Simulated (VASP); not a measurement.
# Mg2NCl (R-3m) in VASP: notebook

One crystal, Mg2NCl, is run at these levels: PBE; tasks: single point.

Program: VASP 6.6.1. These are calculated values, not measurements. Logs are shortened: lines on timing, memory, paths and dates and some standing lists are left out, and cuts for length are marked.

### 1 The cell of the first run

Symmetry: R-3m, No. 166, trigonal system. The conventional cell has a = 3.507 Å, b = 3.507 Å, c = 19.473 Å, α = 90.00°, β = 90.00°, γ = 120.00°. Mg (site symmetry 3m) has 3 N at 2.39 Å as nearest neighbours. N (site symmetry -3m) is surrounded by 6 Mg at 2.39 Å. Cl (site symmetry -3m) is surrounded by 6 Mg at 2.83 Å.

The cell comes from a database or a generator and needn't be the stable form of this composition.

### 2 Single point, PBE (Ba replaced by Mg, lengths x 0.853, strained and moved within the space group)

File INCAR:

```
SYSTEM = Mg2NCl
PREC = Accurate
ENCUT = 520
EDIFF = 1E-6
ISMEAR = 0
SIGMA = 0.1
LREAL = .FALSE.
LASPH = .TRUE.
NELM = 100
ALGO = Normal
ISIF = 2
LWAVE = .FALSE.
LCHARG = .TRUE.
GGA = PE
LELF = .TRUE.
LVHAR = .TRUE.
NBANDS = 16
```

File KPOINTS:

```
regular mesh
0
G
  6 6 6
  0 0 0
```

File POSCAR:

```
Mg2NCl
1.0
    1.7535846857      1.0124325903      6.4910255770
   -1.7535846857      1.0124325903      6.4910255770
    0.0000000000     -2.0248651807      6.4910255770
Mg N Cl
2 1 1
Direct
    0.2314558200      0.2314558200      0.2314558200
    0.7685441800      0.7685441800      0.7685441800
    0.5000000000      0.5000000000      0.5000000000
    0.0000000000      0.0000000000      0.0000000000
```

Potentials or basis: VASP PAW PBE potentials, release 64 (Mg, N, Cl).

The run is started by

```
$ cat potpaw_PBE.64/Mg/POTCAR potpaw_PBE.64/N/POTCAR potpaw_PBE.64/Cl/POTCAR > POTCAR
$ mpirun -np 1 vasp_std > vasp.out
```

OUTCAR:

```text
SYSTEM = Mg2NCl
   PREC = Accurate
   ENCUT = 520
   EDIFF = 1E-6
   ISMEAR = 0
   LREAL = .FALSE.
   LASPH = .TRUE.
   NELM = 100
   ISIF = 2
   GGA = PE

 ion  position               nearest neighbor table
   1  0.231  0.231  0.231-   3 2.39   3 2.39   3 2.39   4 2.83   4 2.83   4 2.83   2 3.24   2 3.24
                             2 3.24
   2  0.769  0.769  0.769-   3 2.39   3 2.39   3 2.39   4 2.83   4 2.83   4 2.83   1 3.24   1 3.24
                             1 3.24
   3  0.500  0.500  0.500-   1 2.39   1 2.39   2 2.39   2 2.39   1 2.39   2 2.39
   4  0.000  0.000  0.000-   2 2.83   2 2.83   1 2.83   1 2.83   2 2.83   1 2.83

  LATTYP: Found a trigonal (rhomboedric) cell.
 ALAT       =     6.7995214568
 COS(alpha) =     0.8669769851

  Lattice vectors:

 A1 = (   1.7535846857,   1.0124325903,   6.4910255770)
 A2 = (  -1.7535846857,   1.0124325903,   6.4910255770)
 A3 = (   0.0000000000,  -2.0248651807,   6.4910255770)

Analysis of symmetry for initial positions (statically):
=====================================================================
 Subroutine PRICEL returns:
 Original cell was already a primitive cell.

 Routine SETGRP: Setting up the symmetry group for a
 trigonal (rhombohedral) supercell.

 Subroutine GETGRP returns: Found 12 space group operations
 (whereof 12 operations were pure point group operations)
 out of a pool of 12 trial point group operations.

The static configuration has the point symmetry D_3d.

Analysis of symmetry for dynamics (positions and initial velocities):
=====================================================================
 Subroutine PRICEL returns:
 Original cell was already a primitive cell.

 Routine SETGRP: Setting up the symmetry group for a
 trigonal (rhombohedral) supercell.

 Subroutine GETGRP returns: Found 12 space group operations
 (whereof 12 operations were pure point group operations)
 out of a pool of 12 trial point group operations.

The dynamic configuration has the point symmetry D_3d.

 Subroutine INISYM returns: Found 12 space group operations
 (whereof 12 operations are pure point group operations),
 and found     1 'primitive' translations

----------------------------------------------------------------------------------------

                                     Primitive cell

  volume of cell :      69.1445

  direct lattice vectors                    reciprocal lattice vectors
     1.753584686  1.012432590  6.491025577     0.285130227  0.164620013  0.051352953
    -1.753584686  1.012432590  6.491025577    -0.285130227  0.164620013  0.051352953
     0.000000000 -2.024865181  6.491025577     0.000000000 -0.329240027  0.051352953

  length of vectors
     6.799521457  6.799521457  6.799521457     0.333220829  0.333220829  0.333220829

  position of ions in fractional coordinates (direct lattice)
     0.231455820  0.231455820  0.231455820
     0.768544180  0.768544180  0.768544180
     0.500000000  0.500000000  0.500000000
     0.000000000  0.000000000  0.000000000

  ion indices of the primitive-cell ions
   primitive index   ion index
                 1           1
                 2           2
                 3           3
                 4           4

----------------------------------------------------------------------------------------

 KPOINTS: regular mesh

Automatic generation of k-mesh.
 Grid dimensions read from file:
 generate k-points for:    6    6    6

 Generating k-lattice:

  Cartesian coordinates                     Fractional coordinates (reciprocal lattice)
     0.047521705  0.027436669  0.008558826     0.166666667 -0.000000000  0.000000000
    -0.047521705  0.027436669  0.008558826    -0.000000000  0.166666667  0.000000000
     0.000000000 -0.054873338  0.008558826    -0.000000000 -0.000000000  0.166666667

  Length of vectors
     0.055536805  0.055536805  0.055536805

  Shift w.r.t. Gamma in fractional coordinates (k-lattice)
     0.000000000  0.000000000  0.000000000

 Subroutine IBZKPT returns following result:
 ===========================================

 Found     32 irreducible k-points:

 Following reciprocal coordinates:
            Coordinates               Weight
  0.000000  0.000000  0.000000      1.000000
  0.166667  0.000000 -0.000000      6.000000
  0.333333 -0.000000 -0.000000      6.000000
  0.500000 -0.000000 -0.000000      3.000000
  0.166667  0.166667 -0.000000      6.000000
  0.333333  0.166667 -0.000000     12.000000
[... 16 lines left out ...]
  0.500000  0.500000  0.166667      6.000000
 -0.333333  0.500000  0.166667     12.000000
 [... further k-points ...]
   k-points           NKPTS =     32   k-points in BZ     NKDIM =     32   number of bands    NBANDS=     16
   number of dos      NEDOS =    301   number of ions     NIONS =      4
   total plane-waves  NPLWV = 157464
   dimension x,y,z NGX =    54 NGY =   54 NGZ =   54
   dimension x,y,z NGXF=   108 NGYF=  108 NGZF=  108
   ions per type =               2   1   1
   NGX,Y,Z   is equivalent  to a cutoff of  13.20, 13.20, 13.20 a.u.
   NGXF,Y,Z  is equivalent  to a cutoff of  26.41, 26.41, 26.41 a.u.
 SYSTEM =  Mg2NCl
   PREC   = accura    normal or accurate (medium, high low for compatibility)
   ISTART =      0    job   : 0-new  1-cont  2-samecut
   ICHARG =      2    charge: 1-file 2-atom 10-const
   ISPIN  =      1    spin polarized calculation?
   LNONCOLLINEAR =      F non collinear calculations
   LSORBIT =      F    spin-orbit coupling
   LASPH  =      T    aspherical Exc in radial PAW
   ENCUT  =  520.0 eV  38.22 Ry    6.18 a.u.  12.64 12.64 12.64*2*pi/ulx,y,z
   NELM   =    100;   NELMIN=  2; NELMDL= -5     # of ELM steps
   EDIFF  = 0.1E-05   stopping-criterion for ELM
   LREAL  =      F    real-space projection
   EDIFFG = 0.1E-04   stopping-criterion for IOM
   NSW    =      0    number of steps for IOM
   IBRION =     -1    ionic relax: 0-MD 1-quasi-New 2-CG
   NFREE  =      0    steps in history (QN), initial steepest desc. (CG)
   ISIF   =      2    stress and relaxation
   ISYM   =      2    0-nonsym 1-usesym 2-fastsym
   POTIM  = 0.5000    time-step for ionic-motion
   TEBEG  =    0.0;   TEEND  =   0.0 temperature during run
   PSTRESS=    0.0 pullay stress
   NELECT =      16.0000    total number of electrons
   NUPDOWN=      -1.0000    fix difference up-down
   EMIN   =  10.00;   EMAX   =-10.00  energy-range for DOS
   EFERMI =   0.00;   METHOD = LEGACY
   ISMEAR =     0;   SIGMA  =   0.10  broadening in eV -4-tet -1-fermi 0-gaus
   EFERMI_NEDOS =   21; number of points for ismear=-14 and -15
   IALGO  =     38    algorithm
   IMIX   =      4    mixing-type and parameters
     AMIX     =   0.40;   BMIX     =  1.00
     AMIX_MAG =   1.60;   BMIX_MAG =  1.00
  volume/ion in A,a.u.               =      17.29       116.65
  Fermi-wavevector in a.u.,A,eV,Ry     =   1.005069  1.899304 13.744099  1.010163
  Thomas-Fermi vector in A             =   2.137725
   LORBIT       =      0    0 simple, 1 ext, 2 COOP (PROOUT), +10 PAW based schemes
   GGA     = PE    functional components
   LHFCALC =     F    Hartree Fock is set to
   AEXX    =    0.0000 exact exchange contribution
   IVDW    =     0    specifies the selected vdW correction
   LEPSILON=     F    determine dielectric tensor
   LRPA    =     F    only Hartree local field effects (RPA)
 non-spin polarized calculation
 Gauss-broadening in eV      SIGMA  =   0.10
  energy-cutoff  :      520.00
  volume of cell :       69.14
 maximum number of plane-waves:      1893
 NGX is ok and might be reduce to    54
   NGX = 25   NGY = 25   NGZ = 25

 number of electron      16.0000000 magnetization

 Free energy of the ion-electron system (eV)
  ---------------------------------------------------
  ext. energy  EPLUGINS =         0.00000000
  ---------------------------------------------------
  free energy    TOTEN  =       -16.73190468 eV

  energy without entropy =      -16.73067784  energy(sigma->0) =      -16.73129126

 E-fermi :   3.8461     XC(G=0):  -9.2019

 val. band max:        3.7520056558   @ k =   0.0000   0.0000   0.0000
 cond. band min:       4.2588464585   @ k =   0.1667   0.1667   0.1667
 fundamental gap:      0.5068408026
 Fermi energy:         3.8460914258

 k-point     1 :       0.0000    0.0000    0.0000
  band No.  band energies     occupation
      1     -13.8681      2.00000
      2      -8.6747      2.00000
      3      -3.3067      2.00000
      4      -0.4229      2.00000
      5      -0.4229      2.00000
      6       1.8943      2.00000
[... 8 lines left out ...]
     15      12.5847      0.00000
     16      12.5847      0.00000

 k-point     2 :       0.1667    0.0000   -0.0000
  band No.  band energies     occupation
      1     -13.7335      2.00000
      2      -8.5226      2.00000
      3      -3.0489      2.00000
      4      -1.3406      2.00000
      5      -0.5921      2.00000
      6       1.8933      2.00000
[... 8 lines left out ...]
     15      11.7207      0.00000
     16      12.3778      0.00000

 k-point     3 :       0.3333   -0.0000   -0.0000
  band No.  band energies     occupation
      1     -13.4416      2.00000
      2      -8.1846      2.00000
      3      -2.7385      2.00000
      4      -2.4345      2.00000
      5      -0.9006      2.00000
      6       0.8740      2.00000
[... 8 lines left out ...]
     15      11.4743      0.00000
     16      13.1749      0.00000

 k-point     4 :       0.5000   -0.0000   -0.0000
  band No.  band energies     occupation
      1     -13.2820      2.00000
      2      -7.9942      2.00000
      3      -3.3212      2.00000
      4      -2.0725      2.00000
      5      -1.0425      2.00000
      6       0.2523      2.00000
[... 8 lines left out ...]
     15      11.2350      0.00000
     16      13.3473      0.00000

 k-point     5 :       0.1667    0.1667   -0.0000
  band No.  band energies     occupation
      1     -13.7331      2.00000
      2      -8.5267      2.00000
      3      -3.0245      2.00000
      4      -1.3512      2.00000
      5      -0.5935      2.00000
      6       1.7772      2.00000
[... 8 lines left out ...]
     15      11.7600      0.00000
     16      12.2867      0.00000

 k-point     6 :       0.3333    0.1667   -0.0000
  band No.  band energies     occupation
      1     -13.5178      2.00000
      2      -8.2780      2.00000
      3      -2.6032      2.00000
      4      -2.2831      2.00000
      5      -1.0552      2.00000
      6       1.3896      2.00000
[... 8 lines left out ...]
     15      12.0940      0.00000
     16      12.4991      0.00000
[... 267 lines left out ...]
 k-point    21 :      -0.3333    0.3333    0.1667
  band No.  band energies     occupation
      1     -13.2839      2.00000
      2      -7.9960      2.00000
      3      -3.0567      2.00000
      4      -2.1480      2.00000
      5      -1.5818      2.00000
      6       0.8324      2.00000
[... 8 lines left out ...]
     15      12.1041      0.00000
     16      13.4045      0.00000

 k-point    22 :      -0.1667    0.3333    0.1667
  band No.  band energies     occupation
      1     -13.2846      2.00000
      2      -7.9915      2.00000
      3      -3.0400      2.00000
      4      -2.1661      2.00000
      5      -1.5821      2.00000
      6       0.7434      2.00000
[... 8 lines left out ...]
     15      11.8716      0.00000
     16      12.5497      0.00000

 k-point    23 :       0.5000    0.5000    0.1667
  band No.  band energies     occupation
      1     -13.4399      2.00000
      2      -8.1945      2.00000
      3      -2.8045      2.00000
      4      -2.4104      2.00000
      5      -0.9046      2.00000
      6       1.2244      2.00000
[... 8 lines left out ...]
     15      11.5798      0.00000
     16      13.5229      0.00000

 k-point    24 :      -0.3333    0.5000    0.1667
  band No.  band energies     occupation
      1     -13.2839      2.00000
      2      -7.9937      2.00000
      3      -3.0789      2.00000
      4      -2.1855      2.00000
      5      -1.5756      2.00000
      6       0.9585      2.00000
[... 8 lines left out ...]
     15      12.0461      0.00000
     16      13.6046      0.00000

 [... further k-points ...]
[... 5 lines left out ...]
  --------------------------------------------------------------------------------------
  -------------------------------------------------------------------------------------
  Total       -4.1815136     -4.1815136     -7.2311616      0.0000000      0.0000000     -0.0000000
  in kB      -96.8917196    -96.8917196   -167.5564762      0.0000000      0.0000000     -0.0000000
  external PRESSURE =    -120.4466385 kB  Pullay stress =       0.0000000 kB

 VOLUME and BASIS-vectors are now :
 -----------------------------------------------------------------------------
  energy-cutoff  :      520.00
  volume of cell :       69.14
      direct lattice vectors                 reciprocal lattice vectors
     1.753584686  1.012432590  6.491025577     0.285130227  0.164620013  0.051352953
    -1.753584686  1.012432590  6.491025577    -0.285130227  0.164620013  0.051352953
     0.000000000 -2.024865181  6.491025577     0.000000000 -0.329240027  0.051352953

 POSITION                                       TOTAL-FORCE (eV/Angst)
 -----------------------------------------------------------------------------------
      0.00000     -0.00000      4.50716        -0.000000      0.000000     -2.587346
      0.00000     -0.00000     14.96592        -0.000000     -0.000000      2.587346
      0.00000     -0.00000      9.73654        -0.000000      0.000000      0.000000
      0.00000      0.00000      0.00000         0.000000      0.000000      0.000000
 -----------------------------------------------------------------------------------
    total drift:                                0.000000      0.000000      0.000000

  FREE ENERGIE OF THE ION-ELECTRON SYSTEM (eV)
  ---------------------------------------------------
  free  energy   TOTEN  =       -16.7319046810 eV

  energy  without entropy=      -16.7306778388  energy(sigma->0) =      -16.73129126
```

Run time: 1.7 min. Hardware: 1 thread of Intel Xeon Platinum 8375C at 2.90GHz (Ice Lake), shared host; peak memory 0.37 GiB.

Results:

| Property | Result |
| --- | --- |
| Free energy | -16.7319 eV |
| Pressure | -12.0 GPa |
| Largest force | 2.587 eV/Å |
| Band gap on the k mesh | none (metal or under the smearing width) |

Forces in eV/Å, atoms in the order of the input:
```
Mg   0.000  0.000 -2.587
Mg   0.000  0.000  2.587
N    0.000  0.000  0.000
Cl   0.000  0.000  0.000
```

Levels at points of the mesh, in eV from the Fermi level:
```
           k point  band 5  band 6  band 7  band 8  band 9  band 10  band 11  band 12
(0.00, 0.00, 0.00)   -4.27   -1.95   -0.12   -0.09   -0.09     3.46     5.49     7.02
(0.50, 0.00, 0.00)   -4.89   -3.59   -1.97   -0.78    2.43     4.20     4.30     4.63
(0.50, 0.50, 0.00)   -4.89   -3.17   -1.45   -0.74    1.32     2.41     4.12     6.12
(0.50, 0.50, 0.50)   -4.27   -3.30   -0.11   -0.11    2.23     2.34     5.36     6.10
```

Caveat: forces of over 1 eV/Å show positions far from the minimum, so gaps and moduli don't describe the material at rest.

### 3 Single point, PBE (Ba replaced by Mg, lengths x 0.853, strained and moved within the space group)

File INCAR:

```
SYSTEM = Mg2NCl
PREC = Accurate
ENCUT = 520
EDIFF = 1E-7
ISMEAR = 0
SIGMA = 0.1
LREAL = .False.
LASPH = .True.
NELM = 100
ALGO = Normal
ISIF = 2
LWAVE = .False.
LCHARG = .True.
GGA = PE
LELF = .True.
LVHAR = .True.
NBANDS = 16
```

File KPOINTS:

```
regular mesh
0
Gamma
  15 15 15
  0 0 0
```

POSCAR is that of step 2.

Potentials or basis: VASP PAW PBE potentials, release 64 (Mg, N, Cl).

The run is started by

```
$ cat potpaw_PBE.64/Mg/POTCAR potpaw_PBE.64/N/POTCAR potpaw_PBE.64/Cl/POTCAR > POTCAR
$ mpirun -np 1 vasp_std > vasp.out
```

Run time: 20 min. Hardware: 1 thread of Intel Xeon Platinum 8375C at 2.90GHz (Ice Lake), shared host; peak memory 0.67 GiB.

It converged, with:

```
Free energy            : -16.7367 eV
Pressure               : -12.1 GPa
Largest force          : 2.594 eV/Å
Band gap on the k mesh : none (metal or under the smearing width)
```

Forces on the atoms (eV/Å):
```
Mg   0.000  0.000 -2.594
Mg   0.000  0.000  2.594
N    0.000  0.000  0.000
Cl   0.000  0.000  0.000
```

Stress tensor (GPa, compression positive):
```
 -9.69   0.00   0.00
  0.00  -9.69   0.00
  0.00   0.00 -16.78
```

Levels at points of the mesh, in eV from the Fermi level:
```tsv
k point	band 4	band 5	band 6	band 7	band 8	band 9	band 10	band 11	band 12	band 13
(0.00, 0.00, 0.00)	-4.30	-4.30	-1.98	-0.14	-0.12	-0.12	3.43	5.46	6.99	7.30
```

Caveat: forces of over 1 eV/Å show positions far from the minimum, so gaps and moduli don't describe the material at rest.
